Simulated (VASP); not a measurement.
# NbB2 with PBEsol: from relaxation to properties, part 3 of 5

Aim: relax NbB2 with PBEsol, compute its properties on that cell and hold them against experiment. The start is a cell from a database of measured crystal structures.

VASP 6.6.1; PBEsol; plane waves and PAW (Nb_sv, B).

Still holding for the runs below: This run has no spin polarisation. Its electron count is odd, so without a moment it is a metal by construction.

So far. Step 3 (Single point with fields (PBEsol)): In this run the pressure is -0.04 GPa, small enough to go on. Step 4 (Bands along the symmetry lines (PBEsol)): There is no gap at this level. The relaxed cell has a = 3.087, c = 3.306 Å (conventional setting).

### 5. Total and projected DOS (PBEsol)

A density of states needs more k-points than a total energy; ISMEAR = -5 takes tetrahedra, and LORBIT projects the states on the PAW spheres. The mesh is finer than in the run before.

The input, INCAR:

```
SYSTEM = NbB2
PREC = Accurate
ENCUT = 420
EDIFF = 1E-06
NELM = 100
ISMEAR = -5
SIGMA = 0.05
LREAL = .FALSE.
ALGO = Normal
GGA = PS
NBANDS = 22
LASPH = .TRUE.
LORBIT = 11
LWAVE = .FALSE.
LCHARG = .FALSE.
KPAR = 2
NEDOS = 2001
```

The input, POSCAR:

```
NbB2
1.0
    3.0869409239      0.0000000000      0.0000000000
   -1.5434704619      2.6733692601      0.0000000000
    0.0000000000      0.0000000000      3.3056034464
Nb B
1 2
Direct
    0.0000000000      0.0000000000      0.0000000000
    0.3333333333      0.6666666667      0.5000000000
    0.6666666667      0.3333333333      0.5000000000
```

The input, KPOINTS:

```
Automatic mesh
0
Gamma
12 12 10
0 0 0
```

PAW data sets: Nb_sv and B (PBE family, release 64).

The run is started by

```
$ mpirun -np 2 vasp_std
```

Output:

```text
[... set-up lines as in an earlier step ...]
 entering main loop
       N       E                     dE             d eps       ncg     rms          rms(c)
DAV:   1     0.118250100529E+03    0.11825E+03   -0.82159E+03  5032   0.725E+02
DAV:   2    -0.261641252003E+02   -0.14441E+03   -0.13819E+03  5906   0.272E+02
DAV:   3    -0.305421474530E+02   -0.43780E+01   -0.43049E+01  6828   0.439E+01
DAV:   4    -0.306697607082E+02   -0.12761E+00   -0.12779E+00  6740   0.655E+00
DAV:   5    -0.306729080007E+02   -0.31473E-02   -0.31377E-02  6922   0.939E-01    0.123E+01
DAV:   6    -0.274033710169E+02    0.32695E+01   -0.81878E+00  7394   0.185E+01    0.308E+00
DAV:   7    -0.274085708709E+02   -0.51999E-02   -0.29174E-01  6082   0.380E+00    0.215E+00
DAV:   8    -0.274042889627E+02    0.42819E-02   -0.33351E-02  8342   0.118E+00    0.190E-01
DAV:   9    -0.274035359851E+02    0.75298E-03   -0.38379E-03  6402   0.351E-01    0.111E-01
DAV:  10    -0.274036808259E+02   -0.14484E-03   -0.37025E-04  6806   0.150E-01    0.363E-02
DAV:  11    -0.274036228592E+02    0.57967E-04   -0.35017E-05  7022   0.535E-02    0.147E-02
DAV:  12    -0.274036280477E+02   -0.51885E-05   -0.11038E-06  5198   0.741E-03    0.246E-03
DAV:  13    -0.274036280774E+02   -0.29747E-07   -0.31560E-07  3552   0.408E-03
   1 F= -.27403628E+02 E0= -.27403628E+02  d E =0.000000E+00
 -----------------------------------------------------------------------------
|                                                                             |
|           W    W    AA    RRRRR   N    N  II  N    N   GGGG   !!!           |
|           W    W   A  A   R    R  NN   N  II  NN   N  G    G  !!!           |
|           W    W  A    A  R    R  N N  N  II  N N  N  G       !!!           |
|           W WW W  AAAAAA  RRRRR   N  N N  II  N  N N  G  GGG   !            |
|           WW  WW  A    A  R   R   N   NN  II  N   NN  G    G                |
|           W    W  A    A  R    R  N    N  II  N    N   GGGG   !!!           |
|                                                                             |
|     Tetrahedron method does not include variations of the Fermi             |
|     occupations, so forces and stress will be inaccurate. We suggest        |
|     using a different smearing scheme ISMEAR = 1 or 2 for metals in         |
|     relaxations.                                                            |
|                                                                             |
 -----------------------------------------------------------------------------
```

The job ended after 58 s (2 MPI ranks of AMD EPYC 7R43, shared host; peak memory 0.27 GiB).

From OUTCAR (step 5):

```text
   k-points           NKPTS =    114   k-points in BZ     NKDIM =    114   number of bands    NBANDS=     22

   NELECT =      19.0000    total number of electrons

 E-fermi :  12.6937

 k-point     1 :       0.0000    0.0000    0.0000
  band No.  band energies     occupation
    ...
      5      -1.7245      2.00000
      6       8.2729      2.00000
      7       8.2851      2.00000
      8       8.2851      2.00000
      9       9.4623      2.00000
     10      13.9270      0.00000
     11      13.9270      0.00000
     12      15.8228      0.00000
     13      15.8228      0.00000
     14      16.9524      0.00000
    ...

  Total        0.2226045      0.2226045     -0.4581975      0.0000000      0.0000000     -0.0000000
  in kB       13.0739400     13.0739400    -26.9107154      0.0000000      0.0000000     -0.0000000
  external PRESSURE =      -0.2542785 kB  Pullay stress =       0.0000000 kB

 POSITION                                       TOTAL-FORCE (eV/Angst)
 -----------------------------------------------------------------------------------
      0.00000      0.00000      0.00000        -0.000000      0.000000      0.000000
     -0.00000      1.78225      1.65280        -0.000000      0.000000     -0.000000
      1.54347      0.89112      1.65280         0.000000      0.000000      0.000000
 -----------------------------------------------------------------------------------
    total drift:                               -0.000000      0.000000      0.000000

  FREE ENERGIE OF THE ION-ELECTRON SYSTEM (eV)
  ---------------------------------------------------
  free  energy   TOTEN  =       -27.4036280774 eV

  energy  without entropy=      -27.4036280774  energy(sigma->0) =      -27.40362808

[... 6 parts as in an earlier step ...]

[... 10 further parts left out ...]
```

With tetrahedra the forces and stress of a metal are not exact derivatives of the energy.

This step gave:

| Property | Result |
| --- | --- |
| irreducible k-points | 114 |
| Fermi energy | 12.69 eV |
| pressure | -0.02543 GPa |
| DOS at the Fermi level | 1.019 states/eV/cell |

The density of states has structure finer than the step of the table below, so its rows give means over 1 eV, whole bins alone (the curve runs from -12.0 to 6.53 eV). Peaks (eV: height): total -6.3: 1.88, -4.8: 3.48, -4.0: 1.94, 2.6: 2.31; Nb d -4.8: 0.883, -4.0: 0.597, 2.6: 1.54, 5.2: 0.636; B p -6.3: 0.775, -4.8: 1.07, 2.6: 0.290, 5.4: 0.436; Nb p -6.3: 0.0467, -4.8: 0.133, -4.0: 0.0838, 6.4: 0.0374; B s -11.4: 0.436, -9.2: 0.230, 3.7: 0.0957, 5.3: 0.168.

States under -12.0 eV and over 6.5 eV are left out. Table of density of states by energy, zero at the Fermi level; means over each step; values in states/eV/cell:

```csv
energy (eV),total,Nb d,B p,Nb p,B s,Nb s
-11,0.744,0.0705,0.0816,0.0164,0.293,0.0129
-10,0.273,0.0220,0.0453,0.00825,0.0925,0.00468
-9,0.658,0.0650,0.146,0.0179,0.183,0.00840
-8,0.603,0.0699,0.165,0.0128,0.108,0.0177
-7,0.783,0.104,0.264,0.0170,0.0625,0.0296
-6,1.29,0.223,0.488,0.0303,0.0403,0.0291
-5,2.03,0.495,0.650,0.0670,0.0240,0.0180
-4,1.61,0.512,0.413,0.0560,0.00664,0.00281
-3,0.735,0.339,0.132,0.00519,0.00116,0.00105
-2,0.174,0.0971,0.0208,6.1e-4,3.1e-4,1.0e-4
-1,0.565,0.327,0.0741,0.00150,0.00123,6.6e-4
0,1.03,0.598,0.142,0.00509,0.0133,0.00217
1,1.40,0.825,0.190,0.00785,0.0287,0.00743
2,1.61,1.05,0.194,0.00860,0.0368,0.00622
3,1.74,1.11,0.219,0.0145,0.0696,0.0100
4,0.931,0.482,0.144,0.0100,0.0633,0.0237
5,1.19,0.461,0.262,0.0144,0.101,0.0303
6,1.39,0.421,0.332,0.0320,0.122,0.0430
```

The finer mesh and the other smearing move the Fermi level by +0.04 eV from the 8×8×7 run, a small shift, which tests the Fermi level alone. Of the states within 0.3 eV of the Fermi level, the largest shares in the PAW spheres are Nb d 58 % and B p 14 %. The rest lies in smaller channels or between the spheres.

[end of part 3 of 5]

[Lines on the potential files, build, host, timing and source positions are cut from VASP's logs without a mark.]

[Logs are printed without paths, hosts, clocks, repeated set-up lines and the standing remarks that a program may print on its own settings, such as how far it seeks lower states.]

[Hosts, paths, dates, database ids (printed as entryN), source tags and the programs' standing remarks are cut or masked in the printed files.]

[A measured line is paired with the nearest computed mode of its activity, which favours agreement.]

[In band tables of VASP the shares of atoms and orbitals are scaled to a sum of 1 inside the atoms' spheres.]
